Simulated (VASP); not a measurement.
# KCl (Fm-3m) in VASP: notebook

Aim: see how the results for KCl move with the level of theory and the settings. Levels: PBE, HSE06. Tasks: single point.

All numbers are computed with VASP 6.6.1; they aren't measurements. Logs are shortened: lines on timing, memory, paths and dates and some standing lists are left out, and cuts for length are marked.

### Step 1. The cell of the first run

Symmetry: Fm-3m, No. 225, cubic system. The conventional cell has a = 6.378 Å, b = 6.378 Å, c = 6.378 Å, α = 90.00°, β = 90.00°, γ = 90.00°. Within 4.2 Å of K (site symmetry m-3m) lie 6 Cl at 3.19 Å. Within 4.2 Å of Cl (site symmetry m-3m) lie 6 K at 3.19 Å.

### Step 2. Single point, PBE

Contents of INCAR:

```
SYSTEM = KCl
  PREC = Accurate
  ENCUT = 520
  EDIFF = 1E-7
  ISMEAR = 0
  SIGMA = 0.01
  LREAL = .False.
  LASPH = .True.
  NELM = 80
  ALGO = Normal
  ISIF = 2
  LWAVE = .False.
  LCHARG = .False.
  GGA = PE
  NBANDS = 15
  LUSENCCL = .False.
```

Contents of KPOINTS:

```
regular mesh
0
Gamma
  4 4 4
  0 0 0
```

Contents of POSCAR:

```
KCl
1.0
    0.0000000000      3.1891787586      3.1891787586
    3.1891787586      0.0000000000      3.1891787586
    3.1891787586      3.1891787586      0.0000000000
K Cl
1 1
Direct
    0.0000000000      0.0000000000      0.0000000000
    0.5000000000      0.5000000000      0.5000000000
```

Potentials or basis: VASP PAW PBE potentials, release 64 (K_sv, Cl).

Run with:

```console
$ cat potpaw_PBE.64/K_sv/POTCAR potpaw_PBE.64/Cl/POTCAR > POTCAR
$ mpirun -np 1 vasp_std > vasp.out
```

OUTCAR:

```text
SYSTEM = KCl
   PREC = Accurate
   ENCUT = 520
   EDIFF = 1E-7
   ISMEAR = 0
   LREAL = .False.
   LASPH = .True.
   NELM = 80
   ISIF = 2
   GGA = PE

 ion  position               nearest neighbor table
   1  0.000  0.000  0.000-   2 3.19   2 3.19   2 3.19   2 3.19   2 3.19   2 3.19
   2  0.500  0.500  0.500-   1 3.19   1 3.19   1 3.19   1 3.19   1 3.19   1 3.19

  LATTYP: Found a face centered cubic cell.
 ALAT       =     6.3783575172

  Lattice vectors:

 A1 = (   0.0000000000,   3.1891787586,   3.1891787586)
 A2 = (   3.1891787586,   0.0000000000,   3.1891787586)
 A3 = (   3.1891787586,   3.1891787586,   0.0000000000)

Analysis of symmetry for initial positions (statically):
=====================================================================
 Subroutine PRICEL returns:
 Original cell was already a primitive cell.

 Routine SETGRP: Setting up the symmetry group for a
 face centered cubic supercell.

 Subroutine GETGRP returns: Found 48 space group operations
 (whereof 48 operations were pure point group operations)
 out of a pool of 48 trial point group operations.

The static configuration has the point symmetry O_h .

Analysis of symmetry for dynamics (positions and initial velocities):
=====================================================================
 Subroutine PRICEL returns:
 Original cell was already a primitive cell.

 Routine SETGRP: Setting up the symmetry group for a
 face centered cubic supercell.

 Subroutine GETGRP returns: Found 48 space group operations
 (whereof 48 operations were pure point group operations)
 out of a pool of 48 trial point group operations.

The dynamic configuration has the point symmetry O_h .

 Subroutine INISYM returns: Found 48 space group operations
 (whereof 48 operations are pure point group operations),
 and found     1 'primitive' translations

----------------------------------------------------------------------------------------

                                     Primitive cell

  volume of cell :      64.8734

  direct lattice vectors                    reciprocal lattice vectors
     0.000000000  3.189178759  3.189178759    -0.156780174  0.156780174  0.156780174
     3.189178759  0.000000000  3.189178759     0.156780174 -0.156780174  0.156780174
     3.189178759  3.189178759  0.000000000     0.156780174  0.156780174 -0.156780174

  length of vectors
     4.510179853  4.510179853  4.510179853     0.271551227  0.271551227  0.271551227

  position of ions in fractional coordinates (direct lattice)
     0.000000000  0.000000000  0.000000000
     0.500000000  0.500000000  0.500000000

  ion indices of the primitive-cell ions
   primitive index   ion index
                 1           1
                 2           2

----------------------------------------------------------------------------------------

 KPOINTS: regular mesh

Automatic generation of k-mesh.
 Grid dimensions read from file:
 generate k-points for:    4    4    4

 Generating k-lattice:

  Cartesian coordinates                     Fractional coordinates (reciprocal lattice)
    -0.039195043  0.039195043  0.039195043     0.250000000  0.000000000  0.000000000
     0.039195043 -0.039195043  0.039195043     0.000000000  0.250000000  0.000000000
     0.039195043  0.039195043 -0.039195043     0.000000000  0.000000000  0.250000000

  Length of vectors
     0.067887807  0.067887807  0.067887807

  Shift w.r.t. Gamma in fractional coordinates (k-lattice)
     0.000000000  0.000000000  0.000000000

 Subroutine IBZKPT returns following result:
 ===========================================

 Found      8 irreducible k-points:

 Following reciprocal coordinates:
            Coordinates               Weight
  0.000000  0.000000  0.000000      1.000000
  0.250000  0.000000  0.000000      8.000000
  0.500000  0.000000  0.000000      4.000000
  0.250000  0.250000  0.000000      6.000000
  0.500000  0.250000  0.000000     24.000000
 -0.250000  0.250000  0.000000     12.000000
  0.500000  0.500000  0.000000      3.000000
 -0.250000  0.500000  0.250000      6.000000
   k-points           NKPTS =      8   k-points in BZ     NKDIM =      8   number of bands    NBANDS=     15
   number of dos      NEDOS =    301   number of ions     NIONS =      2
   total plane-waves  NPLWV =  46656
   dimension x,y,z NGX =    36 NGY =   36 NGZ =   36
   dimension x,y,z NGXF=    72 NGYF=   72 NGZF=   72
   ions per type =               1   1
   NGX,Y,Z   is equivalent  to a cutoff of  13.27, 13.27, 13.27 a.u.
   NGXF,Y,Z  is equivalent  to a cutoff of  26.54, 26.54, 26.54 a.u.
 SYSTEM =  KCl
   PREC   = accura    normal or accurate (medium, high low for compatibility)
   ISTART =      0    job   : 0-new  1-cont  2-samecut
   ICHARG =      2    charge: 1-file 2-atom 10-const
   ISPIN  =      1    spin polarized calculation?
   LNONCOLLINEAR =      F non collinear calculations
   LSORBIT =      F    spin-orbit coupling
   LASPH  =      T    aspherical Exc in radial PAW
   ENCUT  =  520.0 eV  38.22 Ry    6.18 a.u.   8.39  8.39  8.39*2*pi/ulx,y,z
   NELM   =     80;   NELMIN=  2; NELMDL= -5     # of ELM steps
   EDIFF  = 0.1E-06   stopping-criterion for ELM
   LREAL  =      F    real-space projection
   EDIFFG = 0.1E-05   stopping-criterion for IOM
   NSW    =      0    number of steps for IOM
   IBRION =     -1    ionic relax: 0-MD 1-quasi-New 2-CG
   NFREE  =      0    steps in history (QN), initial steepest desc. (CG)
   ISIF   =      2    stress and relaxation
   ISYM   =      2    0-nonsym 1-usesym 2-fastsym
   POTIM  = 0.5000    time-step for ionic-motion
   TEBEG  =    0.0;   TEEND  =   0.0 temperature during run
   PSTRESS=    0.0 pullay stress
   NELECT =      16.0000    total number of electrons
   NUPDOWN=      -1.0000    fix difference up-down
   EMIN   =  10.00;   EMAX   =-10.00  energy-range for DOS
   EFERMI =   0.00;   METHOD = LEGACY
   ISMEAR =     0;   SIGMA  =   0.01  broadening in eV -4-tet -1-fermi 0-gaus
   EFERMI_NEDOS =   21; number of points for ismear=-14 and -15
   IALGO  =     38    algorithm
   IMIX   =      4    mixing-type and parameters
     AMIX     =   0.40;   BMIX     =  1.00
     AMIX_MAG =   1.60;   BMIX_MAG =  1.00
  volume/ion in A,a.u.               =      32.44       218.89
  Fermi-wavevector in a.u.,A,eV,Ry     =   1.026658  1.940103 14.340914  1.054027
  Thomas-Fermi vector in A             =   2.160563
   LORBIT       =      0    0 simple, 1 ext, 2 COOP (PROOUT), +10 PAW based schemes
   GGA     = PE    functional components
   LHFCALC =     F    Hartree Fock is set to
   AEXX    =    0.0000 exact exchange contribution
   IVDW    =     0    specifies the selected vdW correction
   LEPSILON=     F    determine dielectric tensor
   LRPA    =     F    only Hartree local field effects (RPA)
 non-spin polarized calculation
 Gauss-broadening in eV      SIGMA  =   0.01
  energy-cutoff  :      520.00
  volume of cell :       64.87
 maximum number of plane-waves:      1807
 NGX is ok and might be reduce to    36
   NGX = 17   NGY = 17   NGZ = 17

 number of electron      15.9999998 magnetization

 Free energy of the ion-electron system (eV)
  ---------------------------------------------------
  ext. energy  EPLUGINS =         0.00000000
  ---------------------------------------------------
  free energy    TOTEN  =        -6.81074941 eV

  energy without entropy =       -6.81074941  energy(sigma->0) =       -6.81074941

 E-fermi :  -1.9237     XC(G=0):  -7.3751

 val. band max:       -1.9976459057   @ k =   0.0000   0.0000   0.0000
 cond. band min:       3.0526316820   @ k =   0.0000   0.0000   0.0000
 fundamental gap:      5.0502775876
 Fermi energy:        -1.9237463744

 k-point     1 :       0.0000    0.0000    0.0000
  band No.  band energies     occupation
      1     -29.2967      2.00000
      2     -14.0713      2.00000
      3     -12.7566      2.00000
      4     -12.7566      2.00000
      5     -12.7566      2.00000
      6      -1.9976      2.00000
      7      -1.9976      2.00000
      8      -1.9976      2.00000
      9       3.0526      0.00000
     10       6.3568      0.00000
     11       6.3568      0.00000
     12       6.3568      0.00000
     13       7.2114      0.00000
     14       7.2114      0.00000
     15      10.8384      0.00000

 k-point     2 :       0.2500    0.0000    0.0000
  band No.  band energies     occupation
      1     -29.2924      2.00000
      2     -14.1631      2.00000
      3     -12.7608      2.00000
      4     -12.7608      2.00000
      5     -12.6408      2.00000
      6      -2.5458      2.00000
      7      -2.1493      2.00000
      8      -2.1493      2.00000
      9       4.2740      0.00000
     10       6.1184      0.00000
     11       7.0775      0.00000
     12       7.0775      0.00000
     13       7.9575      0.00000
     14       7.9575      0.00000
     15      11.3612      0.00000

 k-point     3 :       0.5000    0.0000    0.0000
  band No.  band energies     occupation
      1     -29.2881      2.00000
      2     -14.2430      2.00000
      3     -12.7650      2.00000
      4     -12.7650      2.00000
      5     -12.5363      2.00000
      6      -2.9831      2.00000
      7      -2.2913      2.00000
      8      -2.2913      2.00000
      9       5.4745      0.00000
     10       6.4405      0.00000
     11       8.3942      0.00000
     12       8.3942      0.00000
     13       9.2651      0.00000
     14       9.2651      0.00000
     15       9.8418      0.00000

 k-point     4 :       0.2500    0.2500    0.0000
  band No.  band energies     occupation
      1     -29.2911      2.00000
      2     -14.1154      2.00000
      3     -12.7801      2.00000
      4     -12.7801      2.00000
      5     -12.6859      2.00000
      6      -2.5838      2.00000
      7      -2.1207      2.00000
      8      -2.1207      2.00000
      9       4.4757      0.00000
     10       5.2598      0.00000
     11       7.6373      0.00000
     12       7.7720      0.00000
     13       7.7720      0.00000
     14       8.3574      0.00000
     15      10.7566      0.00000

 k-point     5 :       0.5000    0.2500    0.0000
  band No.  band energies     occupation
      1     -29.2869      2.00000
      2     -14.1248      2.00000
      3     -12.8109      2.00000
      4     -12.7846      2.00000
      5     -12.6681      2.00000
      6      -2.7126      2.00000
      7      -2.3698      2.00000
      8      -2.2522      2.00000
      9       5.3658      0.00000
     10       6.1048      0.00000
     11       7.9469      0.00000
     12       8.2895      0.00000
     13       8.5553      0.00000
     14       8.9714      0.00000
     15       9.6126      0.00000

 k-point     6 :      -0.2500    0.2500    0.0000
  band No.  band energies     occupation
      1     -29.2882      2.00000
      2     -14.1713      2.00000
      3     -12.8101      2.00000
      4     -12.7653      2.00000
      5     -12.6049      2.00000
      6      -2.7576      2.00000
      7      -2.3067      2.00000
      8      -2.2798      2.00000
      9       5.4615      0.00000
     10       6.0710      0.00000
     11       7.7341      0.00000
     12       7.7671      0.00000
     13       8.3553      0.00000
     14       9.3477      0.00000
     15       9.7269      0.00000

 k-point     7 :       0.5000    0.5000    0.0000
  band No.  band energies     occupation
      1     -29.2856      2.00000
      2     -13.9806      2.00000
      3     -12.8770      2.00000
      4     -12.8040      2.00000
      5     -12.8040      2.00000
      6      -2.6276      2.00000
      7      -2.2126      2.00000
      8      -2.2126      2.00000
      9       4.5638      0.00000
     10       6.1670      0.00000
     11       7.8368      0.00000
     12       8.1586      0.00000
     13       8.4619      0.00000
     14       9.5289      0.00000
     15       9.5289      0.00000

 k-point     8 :      -0.2500    0.5000    0.2500
  band No.  band energies     occupation
      1     -29.2855      2.00000
      2     -14.0692      2.00000
      3     -12.8404      2.00000
      4     -12.8404      2.00000
      5     -12.6750      2.00000
      6      -2.4490      2.00000
      7      -2.4490      2.00000
      8      -2.4474      2.00000
      9       5.9779      0.00000
     10       5.9779      0.00000
     11       7.2818      0.00000
     12       7.6878      0.00000
     13       9.5219      0.00000
     14       9.5524      0.00000
     15       9.8595      0.00000

------------------------ aborting loop because EDIFF is reached ----------------------------------------

  FORCE on cell =-STRESS in cart. coord.  units (eV):
  Direction    XX          YY          ZZ          XY          YZ          ZX
  --------------------------------------------------------------------------------------
  -------------------------------------------------------------------------------------
  Total        0.0160748      0.0160748      0.0160748      0.0000000      0.0000000     -0.0000000
  in kB        0.3969992      0.3969992      0.3969992      0.0000000      0.0000000     -0.0000000
  external PRESSURE =       0.3969992 kB  Pullay stress =       0.0000000 kB

 VOLUME and BASIS-vectors are now :
 -----------------------------------------------------------------------------
  energy-cutoff  :      520.00
  volume of cell :       64.87
      direct lattice vectors                 reciprocal lattice vectors
     0.000000000  3.189178759  3.189178759    -0.156780174  0.156780174  0.156780174
     3.189178759  0.000000000  3.189178759     0.156780174 -0.156780174  0.156780174
     3.189178759  3.189178759  0.000000000     0.156780174  0.156780174 -0.156780174

 POSITION                                       TOTAL-FORCE (eV/Angst)
 -----------------------------------------------------------------------------------
      0.00000      0.00000      0.00000         0.000000      0.000000      0.000000
      3.18918      3.18918      3.18918         0.000000     -0.000000     -0.000000
 -----------------------------------------------------------------------------------
    total drift:                                0.000000      0.000000      0.000000

  FREE ENERGIE OF THE ION-ELECTRON SYSTEM (eV)
  ---------------------------------------------------
  free  energy   TOTEN  =        -6.8107494126 eV

  energy  without entropy=       -6.8107494126  energy(sigma->0) =       -6.81074941
```

Wall time 16 s (1 × NVIDIA H100 80GB with 1 thread of AMD EPYC 7R13 (Zen 3), shared host); peak memory 1.3 GiB.

Results:

```
Free energy            : -6.8107 eV
Pressure               : 0.0 GPa
Band gap on the k mesh : 5.05 eV
```

Levels at points of the mesh, in eV from the valence-band top:
| k point | band 4 | band 5 | band 6 | band 7 | band 8 | band 9 | band 10 | band 11 | band 12 | band 13 |
| --- | --- | --- | --- | --- | --- | --- | --- | --- | --- | --- |
| (0.00, 0.00, 0.00) | -10.76 | -10.76 | 0.00 | 0.00 | 0.00 | 5.05 | 8.35 | 8.35 | 8.35 | 9.21 |
| (0.50, 0.00, 0.00) | -10.77 | -10.54 | -0.99 | -0.29 | -0.29 | 7.47 | 8.44 | 10.39 | 10.39 | 11.26 |
| (0.50, 0.50, 0.00) | -10.81 | -10.81 | -0.63 | -0.22 | -0.22 | 6.56 | 8.16 | 9.83 | 10.16 | 10.46 |

Caveat: the k points lie up to 0.43 Å⁻¹ apart.

### Step 3. Single point, HSE06

POSCAR is that of step 2.

Contents of INCAR.step1:

```
ALGO = Normal
EDIFF = 1E-5
ENCUT = 520
GGA = PE
ISIF = 2
ISMEAR = 0
LASPH = T
LCHARG = F
LREAL = F
LUSENCCL = F
LWAVE = T
NBANDS = 15
NELM = 100
PREC = Accurate
SIGMA = 0.01
```

Contents of INCAR.step2:

```
ALGO = Normal
EDIFF = 1E-7
ENCUT = 520
GGA = PE
HFSCREEN = 0.2079
ISIF = 2
ISMEAR = 0
ISTART = 1
LASPH = T
LCHARG = F
LHFCALC = T
LREAL = F
LUSENCCL = F
LWAVE = F
NBANDS = 15
NELM = 100
PREC = Accurate
PRECFOCK = Normal
SIGMA = 0.01
```

Contents of KPOINTS:

```
k-points
0
Gamma
  4 4 4
```

Potentials or basis: VASP PAW PBE potentials, release 64 (K_sv, Cl).

Run with:

```console
$ cat potpaw_PBE.64/K_sv/POTCAR potpaw_PBE.64/Cl/POTCAR > POTCAR
$ cp INCAR.step1 INCAR
$ mpirun -np 1 vasp_std > vasp.out
$ cp INCAR.step2 INCAR
$ mpirun -np 1 vasp_std > vasp.out
```

It took 7 min on 1 × NVIDIA H100 80GB with 1 thread of AMD EPYC 7R13 (Zen 3), shared host; peak memory 1.3 GiB.

It converged, with:

- Free energy: -7.8677 eV
- Pressure: -0.2 GPa
- Band gap on the k mesh: 6.35 eV

Levels at points of the mesh, in eV from the valence-band top:
| k point | band 5 | band 6 | band 7 | band 8 | band 9 | band 10 | band 11 | band 12 |
| --- | --- | --- | --- | --- | --- | --- | --- | --- |
| (0.00, 0.00, 0.00) | -11.47 | 0.00 | 0.00 | 0.00 | 6.35 | 9.88 | 9.88 | 9.88 |
| (0.50, 0.00, 0.00) | -11.27 | -1.02 | -0.30 | -0.30 | 8.77 | 9.92 | 12.16 | 12.16 |
| (0.50, 0.50, 0.00) | -11.52 | -0.67 | -0.23 | -0.23 | 7.92 | 9.62 | 11.24 | 11.93 |

Caveat: the k points lie up to 0.43 Å⁻¹ apart; the PAW data sets were made with another functional, which shifts forces and pressure a little.
